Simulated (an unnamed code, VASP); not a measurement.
## Cross-check of PbC2 between VASP and the unnamed code

Wanted: the spread between two codes on one cell, functional and k mesh. The cell is invented: As first built, before any earlier steps moved the atoms: it takes the CaC2 structure with some of its atoms replaced by other elements, volume scaled by an estimate. It may not be a known or stable phase. The cell comes out of the VASP series on this material, whose earlier steps may have relaxed, scaled or displaced it; both programs get it as it stands.

Main program and level: unnamed code; plane waves, with VASP 6.6.1 beside it; band structure at LDA, band structure at PBEsol and band structure at r2SCAN, spin-orbit coupling.

**1. The starting structure**

Symmetry: I4/mmm, No. 139, tetragonal system. The conventional cell has a = 4.128 Å, b = 4.128 Å, c = 6.755 Å, α = 90.00°, β = 90.00°, γ = 90.00°. Nearest to Pb lie 2 C at 2.74 Å. Nearest to C lie 1 C at 1.27 Å and 1 Pb at 2.74 Å. As first built, before any earlier steps moved the atoms: sites of the CaC2 structure (space group 139) filled with other elements, volume scaled by an estimate. Farther neighbours are not listed.

Structure file:

```cif
data_structure
_symmetry_space_group_name_H-M 'I4/mmm'
_symmetry_Int_Tables_number 139
_cell_length_a 4.1284
_cell_length_b 4.1284
_cell_length_c 6.7546
_cell_angle_alpha 90.000
_cell_angle_beta 90.000
_cell_angle_gamma 90.000
_cell_volume 115.12
loop_
_atom_site_label
_atom_site_type_symbol
_atom_site_symmetry_multiplicity
_atom_site_Wyckoff_symbol
_atom_site_fract_x
_atom_site_fract_y
_atom_site_fract_z
_atom_site_occupancy
Pb1 Pb 2 a 0.00000 0.00000 0.00000 1
C1 C 4 e 0.50000 0.50000 0.09404 1
```

**2. The unnamed code: band structure, LDA**

The unnamed code runs on its default PAW (the set named soft_2) files.

The same path points are solved in both programs, so levels can be compared one by one.

Contents of input.yaml:

```yaml
crystal:
  lattice:
    - [-2.0641848795, 2.0641848795, 3.3773085415]
    - [2.0641848795, -2.0641848795, 3.3773085415]
    - [2.0641848795, 2.0641848795, -3.3773085415]
  atoms:
    - { symbol: Pb, position: [0.0, 0.0, 0.0] }
    - { symbol: C, position: [0.5940435273, 0.5940435273, 0.0] }
    - { symbol: C, position: [0.4059564727, 0.4059564727, 0.0] }
hamiltonian:
  xc: lda
  pseudopotentials: { kind: paw }
kpoints:
  mp_grid: { grid: [5, 5, 5] }
  band_path:
    path:
      - [0.0, 0.0, 0.0]
      - [0.0, 0.0, 0.2]
      - [0.0, 0.0, 0.4]
      - [-0.0249, 0.0249, 0.5]
      - [-0.09961, 0.09961, 0.5]
      - [-0.17433, 0.17433, 0.5]
      - [-0.22854, 0.22854, 0.45824]
      - [-0.29119, 0.29119, 0.39559]
      - [-0.34339, 0.34339, 0.34339]
      - [-0.20603, 0.20603, 0.20603]
      - [-0.11446, 0.11446, 0.11446]
      - [-0.06868, 0.06868, 0.06868]
      - [0.06667, 0.06667, -0.06667]
      - [0.26667, 0.26667, -0.26667]
      - [0.46667, 0.46667, -0.46667]
      - [0.45824, 0.54176, -0.45824]
      - [0.39559, 0.60441, -0.39559]
      - [0.34339, 0.65661, -0.34339]
      - [0.20603, 0.59397, -0.20603]
      - [0.06868, 0.53132, -0.06868]
      - [0.0, 0.5, 0.0]
      - [0.03333, 0.46667, 0.03333]
      - [0.13333, 0.36667, 0.13333]
      - [0.23333, 0.26667, 0.23333]
      - [0.31667, 0.31667, 0.13353]
      - [0.41667, 0.41667, -0.04119]
      - [0.5, 0.5, -0.18678]
      - [0.5, 0.5, -0.31207]
      - [0.5, 0.5, -0.43736]
      - [0.03333, 0.03333, 0.46667]
      - [0.13333, 0.13333, 0.36667]
      - [0.25, 0.25, 0.25]
    npoints: 1
scf:
  occupations: { method: gaussian, width: 0.02 }
  n_extra_bands: 7
output:
  forces: true
  stress: true
  eigenvalues: true
```

On the command line:

```console
dft run input.yaml --threads 2 --pin off --max-ram 4608MiB --backend cpu --events-out ev --progress --plain --runs-dir out
```

Numbers of over 12 decimals in the logs are rounded to 6 here.

The program printed:

```text
scf.n_extra_bands = 7 over 11 filled bands (N_el = 22.0): the run solves 18 bands
Engine: dft, aarch64-unknown-linux-gnu
Pseudopotentials: kind: paw
Pseudopotential: Pb, paw, valence charge 14, recommended cutoff 420 eV (normal), Pb.paw
Pseudopotential: C, paw, valence charge 4, recommended cutoff 420 eV (normal), C.paw
Functional definition: SPW92
  exchange = slater_x
  correlation = pw_c
Crystal: 3 atoms, lattice volume = 57.561 Å³
Basis set: ecut = 420 eV, 1159 PW (Γ)
Bands: 18, of which v1, the nominal top of the filled ones, is band 11 counted from 1 (10 counted from 0)
Symmetry: 16 space group operations
Space group: I4/mmm (ITA 139), of the structure as read, at distance tolerance 3.9e-5 Å
k-points: 18 of 125
Non-local potential: Pb, projectors of the file, l = 0: 2, l = 1: 2, l = 2: 2, l = 3: 2
Non-local potential: C, projectors of the file, l = 0: 2, l = 1: 2, l = 2: 1
PAW form: soft (Blöchl's): semilocal exchange-correlation on the pseudo side does not see the compensation charge
PAW frozen core: Pb, regenerated for the run's functional, and the local potential with it (the file was generated under x = pbe(κ = 0.804, μ = 0.219515), c = pbe(β = 0.066725))
PAW frozen core: C, regenerated for the run's functional, and the local potential with it (the file was generated under x = pbe(κ = 0.804, μ = 0.219515), c = pbe(β = 0.066725))
PAW one-centre angular grid: Pb, 590 points (default); XC on 64 Gauss nodes
PAW one-centre angular grid: C, 110 points (default); XC on 64 Gauss nodes
Initial density: superposition of atomic densities (neutral atoms: chi_scale 0, normalization atom), corrected by the library's trained network
Initial wavefunctions: pseudopotential atomic-orbital guess
Functional: x = slater, c = lda
SCF iter   1: F=—  HF=-12084.099162 eV  |F-HF|=—  |Δ(HF+E_count)|=         —  Δρ=9.34e-3  dr2=5.74e-2  ethr=1.77e-3  ⟨swp⟩=6.3  Hψ=1721  notcnv=0
preconditioner: auto → none  [insulator: Δε(μ)=1.920 eV  Ē_g=16.388 eV  σ=0.020 eV  W_gap=1.00  n_scr=14 (ndim 8)  ℏωp=23.0 eV  f_vac=0.007  D(μ)=0.00/eV (n_scr^D=0)  ε∞_Penn≈3.0]
SCF iter   2: F=—  HF=-12084.082634 eV  |F-HF|=—  |Δ(HF+E_count)|=   1.65e-2  Δρ=3.45e-3  dr2=9.73e-3  ethr=2.61e-4  ⟨swp⟩=2.0  Hψ=565  notcnv=0  defer=27
SCF iter   3: F=—  HF=-12084.079463 eV  |F-HF|=—  |Δ(HF+E_count)|=   3.17e-3  Δρ=4.72e-4  dr2=1.58e-4  ethr=4.42e-5  ⟨swp⟩=2.1  Hψ=419  notcnv=0  defer=31
SCF iter   4: F=—  HF=-12084.079416 eV  |F-HF|=—  |Δ(HF+E_count)|=   4.76e-5  Δρ=8.47e-5  dr2=1.36e-6  ethr=7.19e-7  ⟨swp⟩=2.0  Hψ=362  notcnv=0  defer=31
SCF iter   5: F=—  HF=-12084.079418 eV  |F-HF|=—  |Δ(HF+E_count)|=   2.46e-6  Δρ=1.24e-5  dr2=5.77e-8  ethr=6.19e-9  ⟨swp⟩=3.0  Hψ=551  notcnv=0  defer=31
SCF iter   6: F=-12084.079418 eV  HF=-12084.079418 eV  |F-HF|=4.80e-10  |Δ(HF+E_count)|=   7.97e-9  Δρ=2.66e-6  dr2=1.64e-9  ethr=2.62e-10  ⟨swp⟩=7.7  Hψ=1613  notcnv=0
SCF 1 converged in 6 iterations: F = -12084.079418 eV  dr2 = 1.64e-9
  greatest PAW one-centre occupation: 0.983 electrons in one spin orbital (limit 2), on the Pb atom at site 0 (counted from 0), in its partial waves of l = 2
NSCF: frozen V_eff on 32 k-points
SCF converged after 6 iterations
Free energy (F): -12084.079418 eV
Harris-Foulkes:  -12084.079418 eV  (|F-HF|=4.80e-10)
Internal energy: -12084.079418 eV  (E = F + TS)
E sigma→0 (E₀):  -12084.079418 eV
Fermi energy:    6.948291 eV
--- Per-component energies (eV) ---
  E_band       = -93.002415
  E_kinetic    = 454.662700
  E_local      = -1399.829553  (includes V_loc(G=0)·N_el)
  E_nonlocal   = 412.208911
  E_hartree    = 515.532769
  E_xc         = -311.028082
  E_vxc        = -247.253911  (∫ρ·V_xc dr)
  E_paw        = -10281.207636  (= ΣΔE_a)
  E_vpaw       = -343.857208  (= ΣTr[D̂ρ^β])
  E_aug_tail   = 0.000055  (compensation charges beyond the density's cutoff)
  E_ewald      = -1474.466534
  E_core_change = 0.047951  (= ΣΔE_core)
  E_smearing   = -0.000000  (= −TS)
  E_closure    = 0.000000  (closes the sum)
  Σ components = -12084.079418   (vs F -12084.079418, Δ=0.00e0)
--- Forces (eV/Å), atoms counted from 1 ---
  atom   1  Pb     0.00000000    -0.00000000     0.00000000
  atom   2  C     -0.00000000    -0.00000000    -0.53148182
  atom   3  C      0.00000000    -0.00000000     0.53148182
  max |Σ_I F_I| component: 1.91e-17 eV/Å
--- Stress (GPa, compression-positive) ---
       -4.338033       0.000000       0.000000
        0.000000      -4.338033      -0.000000
        0.000000       0.000000      -6.810750
  P = ⅓ Tr σ = -5.1623 GPa (-51.623 kbar)
--- Band table (eV; the first three rows and the last of 18) ---
  k-point 0: bands = [... 7 lower, 2.4724, 3.6160, 3.6160, 5.9206, 9.7290, 9.8429, 9.8429, 11.3294, ... 3 higher]
  k-point 1: bands = [... 7 lower, 2.1235, 3.2628, 4.2188, 5.7766, 9.0063, 9.0225, 9.0822, 10.6657, ... 3 higher]
  k-point 2: bands = [... 7 lower, 1.5577, 2.1455, 2.6841, 5.5120, 8.2626, 10.1304, 10.2873, 10.6307, ... 3 higher]
  k-point 17: bands = [... 7 lower, 0.1576, 3.0748, 3.3530, 5.2658, 10.0829, 10.0954, 10.8863, 11.6063, ... 3 higher]
```

Elapsed: 0.94 s, on 2 threads of Arm Neoverse V2, shared host; peak memory 0.29 GiB; 1.7 s of CPU time.

In the SCF lines HF is the Harris–Foulkes energy and dr2 the Hartree energy of the density residual, in eV; the loop may stop once dr2 is under the threshold and the program's other checks hold. Hψ counts applications of the Hamiltonian.

**3. VASP: band structure, LDA**

The same cell, functional (in two slightly different forms), mesh and smearing now go to VASP, with its own data sets and cutoff.

Lines of VASP's logs that name or quote its potential files are left out.

Contents of INCAR:

```
SYSTEM = PbC2
PREC = Accurate
ENCUT = 520
EDIFF = 1E-06
NELM = 100
ISMEAR = 0
SIGMA = 0.02
LREAL = .FALSE.
ALGO = Normal
GGA = CA
LORBIT = 11
LWAVE = .FALSE.
LCHARG = .FALSE.
KPAR = 4
```

Contents of POSCAR:

```
PbC2
1.0
   -2.0641848795      2.0641848795      3.3773085415
    2.0641848795     -2.0641848795      3.3773085415
    2.0641848795      2.0641848795     -3.3773085415
Pb C
1 2
Direct
    0.0000000000      0.0000000000      0.0000000000
    0.5940435273      0.5940435273      0.0000000000
    0.4059564727      0.4059564727      0.0000000000
```

Contents of KPOINTS:

```
Automatic mesh
0
Gamma
5 5 5
0 0 0
```

Contents of KPOINTS_OPT:

```
Line mode
16
Line-mode
Reciprocal
  0.00000000   0.00000000   0.00000000 GAMMA
  0.00000000   0.00000000   0.50000000 X

  0.00000000   0.00000000   0.50000000 X
 -0.18677800   0.18677800   0.50000000 Y

 -0.18677800   0.18677800   0.50000000 Y
 -0.34338900   0.34338900   0.34338900 S

 -0.34338900   0.34338900   0.34338900 S
  0.00000000   0.00000000   0.00000000 GAMMA

  0.00000000   0.00000000   0.00000000 GAMMA
  0.50000000   0.50000000  -0.50000000 Z

  0.50000000   0.50000000  -0.50000000 Z
  0.34338900   0.65661100  -0.34338900 S1

  0.34338900   0.65661100  -0.34338900 S1
  0.00000000   0.50000000   0.00000000 N

  0.00000000   0.50000000   0.00000000 N
  0.25000000   0.25000000   0.25000000 P

  0.25000000   0.25000000   0.25000000 P
  0.50000000   0.50000000  -0.18677800 Y1

  0.50000000   0.50000000  -0.18677800 Y1
  0.50000000   0.50000000  -0.50000000 Z

  0.00000000   0.00000000   0.50000000 X
  0.25000000   0.25000000   0.25000000 P
```

The projector-augmented-wave data sets are Pb_d and C (PBE family, release 64).

On the command line:

```console
mpirun -np 4 vasp_std
```

The program printed:

```text
[banner, memory and clock lines left out]
running    4 mpi-ranks, on    1 nodes
 distrk:  each k-point on    1 cores,    4 groups
 distr:  one band on    1 cores,    1 groups

 POSCAR found type information on POSCAR PbC
 POSCAR found :  2 types and       3 ions
|                                                                             |
|               ----> ADVICE to this user running VASP <----                  |
|                                                                             |
|     You enforced a specific xc type in the INCAR file but a different       |
|     [... a line on the potential file left out ...]
|     I HOPE YOU KNOW WHAT YOU ARE DOING!                                     |
|                                                                             |

 LDA part: xc-table for (Slater(with rela. corr.)+CA(PZ))
 , standard interpolation
 POSCAR, INCAR and KPOINTS ok, starting setup
 FFT: planning ... GRIDC
 FFT: planning ... GRID_SOFT
 FFT: planning ... GRID
 WAVECAR not read
 entering main loop
       N       E                     dE             d eps       ncg     rms          rms(c)
DAV:   1     0.172620627587E+03    0.17262E+03   -0.10902E+04   540   0.151E+03
DAV:   2    -0.775251332103E+01   -0.18037E+03   -0.17564E+03   617   0.371E+02
DAV:   3    -0.231118914485E+02   -0.15359E+02   -0.15326E+02   701   0.109E+02
DAV:   4    -0.235203150936E+02   -0.40842E+00   -0.40822E+00   717   0.217E+01
DAV:   5    -0.235292782623E+02   -0.89632E-02   -0.89625E-02   714   0.268E+00    0.825E+00
DAV:   6    -0.204138767669E+02    0.31154E+01   -0.96595E+00   731   0.236E+01    0.332E+00
DAV:   7    -0.203325764729E+02    0.81300E-01   -0.14872E+00   685   0.770E+00    0.168E+00
DAV:   8    -0.203237889328E+02    0.87875E-02   -0.23038E-01   687   0.391E+00    0.449E-01
DAV:   9    -0.203144152054E+02    0.93737E-02   -0.94615E-02   750   0.222E+00    0.172E-01
DAV:  10    -0.203137577876E+02    0.65742E-03   -0.92920E-03   731   0.668E-01    0.614E-02
DAV:  11    -0.203138174161E+02   -0.59628E-04   -0.61849E-04   624   0.166E-01    0.380E-02
DAV:  12    -0.203137749982E+02    0.42418E-04   -0.31610E-04   755   0.107E-01    0.729E-03
DAV:  13    -0.203137762717E+02   -0.12734E-05   -0.24333E-05   575   0.332E-02    0.202E-03
DAV:  14    -0.203137764361E+02   -0.16439E-06   -0.77358E-07   413   0.775E-03
   1 F= -.20313776E+02 E0= -.20313776E+02  d E =-.129616E-27
 Start KPOINTS_OPT (optional k-point list driver)
k-point batch [1-18\176]
       N       E                     dE             ncg
DAV:   1     0.688574382044E+03   -0.76607E+04      540
DAV:   2    -0.244492823276E+04   -0.31335E+04      631
DAV:   3    -0.268453171318E+04   -0.23960E+03      659
DAV:   4    -0.269074443105E+04   -0.62127E+01      701
DAV:   5    -0.269093048498E+04   -0.18605E+00      752
DAV:   6    -0.269093338711E+04   -0.29021E-02      724
DAV:   7    -0.269093341810E+04   -0.30993E-04      737
DAV:   8    -0.269093341844E+04   -0.33806E-06      537
[...]
k-point batch [163-176\176]
       N       E                     dE             ncg
DAV:   1     0.324853722579E+04   -0.10792E+05      420
DAV:   2     0.901413119661E+03   -0.23471E+04      504
DAV:   3     0.733956454047E+03   -0.16746E+03      497
DAV:   4     0.729269871453E+03   -0.46866E+01      542
DAV:   5     0.729088969851E+03   -0.18090E+00      571
DAV:   6     0.729081663910E+03   -0.73059E-02      576
DAV:   7     0.729081528521E+03   -0.13539E-03      551
DAV:   8     0.729081527454E+03   -0.10664E-05      464
DAV:   9     0.729081527309E+03   -0.14503E-06      392
```

From OUTCAR (step 3):

```text
ion  position               nearest neighbor table
   1  0.000  0.000  0.000-   2 2.74   3 2.74   2 2.99   3 2.99   2 2.99   2 2.99   2 2.99   3 2.99
                             3 2.99   3 2.99
   2  0.594  0.594  0.000-   3 1.27   1 2.74   1 2.99   1 2.99   1 2.99   1 2.99
   3  0.406  0.406  0.000-   2 1.27   1 2.74   1 2.99   1 2.99   1 2.99   1 2.99

  LATTYP: Found a body centered tetragonal cell.
 ALAT       =     4.1283697590
 C/A-ratio  =     1.6361463428

 Subroutine GETGRP returns: Found 16 space group operations
 (whereof 16 operations were pure point group operations)

The static configuration has the point symmetry D_4h.

 Found     18 irreducible k-points:

   k-points           NKPTS =     18   k-points in BZ     NKDIM =     18   number of bands    NBANDS=     15

   dimension x,y,z NGX =    36 NGY =   36 NGZ =   36
   dimension x,y,z NGXF=    72 NGYF=   72 NGZF=   72

   ENCUT  =  520.0 eV  38.22 Ry    6.18 a.u.   8.30  8.30  8.30*2*pi/ulx,y,z

   NELECT =      22.0000    total number of electrons

 k-points in reciprocal lattice and weights: Automatic mesh
   0.00000000  0.00000000  0.00000000       0.008
   0.20000000  0.00000000  0.00000000       0.064
   0.40000000  0.00000000 -0.00000000       0.064
   0.20000000  0.20000000  0.00000000       0.064
   0.40000000  0.20000000 -0.00000000       0.128
  -0.40000000  0.20000000  0.00000000       0.128
  -0.20000000  0.20000000  0.00000000       0.032
   0.40000000  0.40000000 -0.00000000       0.064
  -0.40000000  0.40000000  0.00000000       0.032
[...]
-0.40000000  0.40000000  0.40000000       0.032
  -0.40000000 -0.40000000  0.40000000       0.016

 average (electrostatic) potential at core
       1 -93.1048       2 -50.1854       3 -50.1854

 E-fermi :   3.4600

 k-point     1 :       0.0000    0.0000    0.0000
  band No.  band energies     occupation
    ...
      7      -4.1707      2.00000
      8      -0.1509      2.00000
      9       0.9627      2.00000
     10       0.9627      2.00000
     11       3.3118      2.00000
     12       7.0950      0.00000
     13       7.1992      0.00000
     14       7.1992      0.00000
     15       8.7009      0.00000

 k-point     2 :       0.2000    0.0000    0.0000
  band No.  band energies     occupation
    ...
      7      -4.4288      2.00000
      8      -0.1225      2.00000
      9       0.9816      2.00000
     10       1.0523      2.00000
     11       2.7182      2.00000
     12       6.4074      0.00000
     13       7.0907      0.00000
     14       7.1289      0.00000
     15       8.3636      0.00000

 k-point     3 :       0.4000    0.0000   -0.0000
  band No.  band energies     occupation
    ...
      7      -4.8547      2.00000
      8      -0.0100      2.00000
      9       0.5320      2.00000
     10       1.2281      2.00000
     11       2.5054      2.00000
     12       5.3383      0.00000
     13       6.3747      0.00000
     14       6.5968      0.00000
     15       8.8563      0.00000

  Total       -1.5227474     -1.5227474     -2.1838589      0.0000000      0.0000000      0.0000000
  in kB      -42.3848382    -42.3848382    -60.7865146      0.0000000      0.0000000      0.0000000
  external PRESSURE =     -48.5187303 kB  Pullay stress =       0.0000000 kB

  energy-cutoff  :      520.00
  volume of cell :       57.56
      direct lattice vectors                 reciprocal lattice vectors
    -2.064184879  2.064184879  3.377308542     0.000000000  0.242226365  0.148046882
     2.064184879 -2.064184879  3.377308542     0.242226365  0.000000000  0.148046882
     2.064184879  2.064184879 -3.377308542     0.242226365  0.242226365  0.000000000

 POSITION                                       TOTAL-FORCE (eV/Angst)
 -----------------------------------------------------------------------------------
      0.00000      0.00000      0.00000         0.000000      0.000000      0.000000
      0.00000      0.00000      4.01254        -0.000000     -0.000000     -0.374599
      0.00000      0.00000      2.74208        -0.000000     -0.000000      0.374599
 -----------------------------------------------------------------------------------
    total drift:                               -0.000000      0.000000     -0.000000

  FREE ENERGIE OF THE ION-ELECTRON SYSTEM (eV)
  ---------------------------------------------------
  free  energy   TOTEN  =       -20.3137764361 eV

  energy  without entropy=      -20.3137764361  energy(sigma->0) =      -20.31377644

 total charge
# of ion       s       p       d       tot
------------------------------------------
    1        1.505   0.426   9.842  11.774
    2        0.924   1.516   0.000   2.440
    3        0.924   1.516   0.000   2.440
--------------------------------------------------
tot          3.354   3.458   9.842  16.654

[... 3 further parts left out ...]
```

The PAW data sets were made with PBE, though LDA sets exist; this is a small mismatch. At this level the cell is under a tension of 4.9 GPa, so at these settings it is away from equilibrium.

**4. Comparison**

Known differences besides the PAW data sets themselves: the two LDA forms differ slightly; the cutoff is 420 eV in the unnamed code and 520 eV in VASP; the unnamed code makes its cores anew for this functional, VASP keeps those of its PBE data sets. Total energies have different zeros and are not compared.

Compared:

```
                     quantity  unnamed  VASP  difference
               pressure (GPa)   -5.16  -4.85       -0.31
gap over the path points (eV)   1.714  1.685      +0.029
```

Forces (eV/Å; atoms numbered as in POSCAR):

| atom | unnamed code x, y, z | VASP x, y, z |
| --- | --- | --- |
| Pb1 | 0.000, 0.000, 0.000 | 0.000, 0.000, 0.000 |
| C2 | 0.000, 0.000, -0.531 | 0.000, 0.000, -0.375 |
| C3 | 0.000, 0.000, 0.531 | 0.000, 0.000, 0.375 |

Levels at points of the path, from each program's valence-band top (eV; 4 filled, then empty):

```csv
k (reciprocal lattice),unnamed code,VASP
0.000 0.000 0.000,-3.56 -2.41 -2.41 -0.11 3.70 3.82,-3.57 -2.45 -2.45 -0.10 3.68 3.78
0.000 0.000 0.200,-3.90 -2.76 -1.81 -0.25 2.98 3.00,-3.92 -2.81 -1.85 -0.25 2.95 2.97
0.000 0.000 0.400,-4.47 -3.88 -3.34 -0.52 2.24 4.10,-4.49 -3.92 -3.39 -0.53 2.20 4.08
-0.025 0.025 0.500,-4.62 -4.58 -3.41 -0.45 2.13 4.61,-4.67 -4.59 -3.45 -0.47 2.10 4.58
-0.100 0.100 0.500,-4.74 -4.51 -2.94 -0.45 2.28 4.07,-4.76 -4.56 -2.98 -0.47 2.24 4.04
-0.174 0.174 0.500,-5.05 -4.28 -2.19 -0.51 2.60 3.33,-5.08 -4.33 -2.23 -0.53 2.57 3.30
-0.229 0.229 0.458,-5.30 -3.95 -1.70 -0.70 2.92 3.04,-5.32 -3.99 -1.73 -0.73 2.90 3.02
-0.291 0.291 0.396,-5.48 -3.19 -1.63 -0.99 3.13 3.25,-5.51 -3.23 -1.66 -1.02 3.11 3.23
-0.343 0.343 0.343,-5.54 -2.64 -2.06 -0.98 3.28 3.35,-5.56 -2.68 -2.09 -1.01 3.26 3.33
-0.206 0.206 0.206,-4.43 -2.07 -1.75 -0.34 2.29 2.36,-4.45 -2.11 -1.78 -0.35 2.27 2.33
```

The forces differ by 74 meV/Å r.m.s., which is 41.9 % of the r.m.s. force of 0.18 eV/Å (both taken over all components). Among the levels compared (up to four filled and three empty ones at each point), filled levels agree within 45 meV and empty ones within 37 meV. The unnamed code's pressure holds a Pulay correction of 0.23 GPa; VASP's holds none.

(Continued in part 2 of 3.)

[Lines on the potential files, build, host, timing and source positions are cut from VASP's logs without a mark.]

[Logs are printed without paths, hosts, clocks, repeated set-up lines and the standing remarks that a program may print on its own settings, such as how far it seeks lower states.]

[Hosts, paths, dates, database ids (printed as entryN), source tags and the programs' standing remarks are cut or masked in the printed files.]
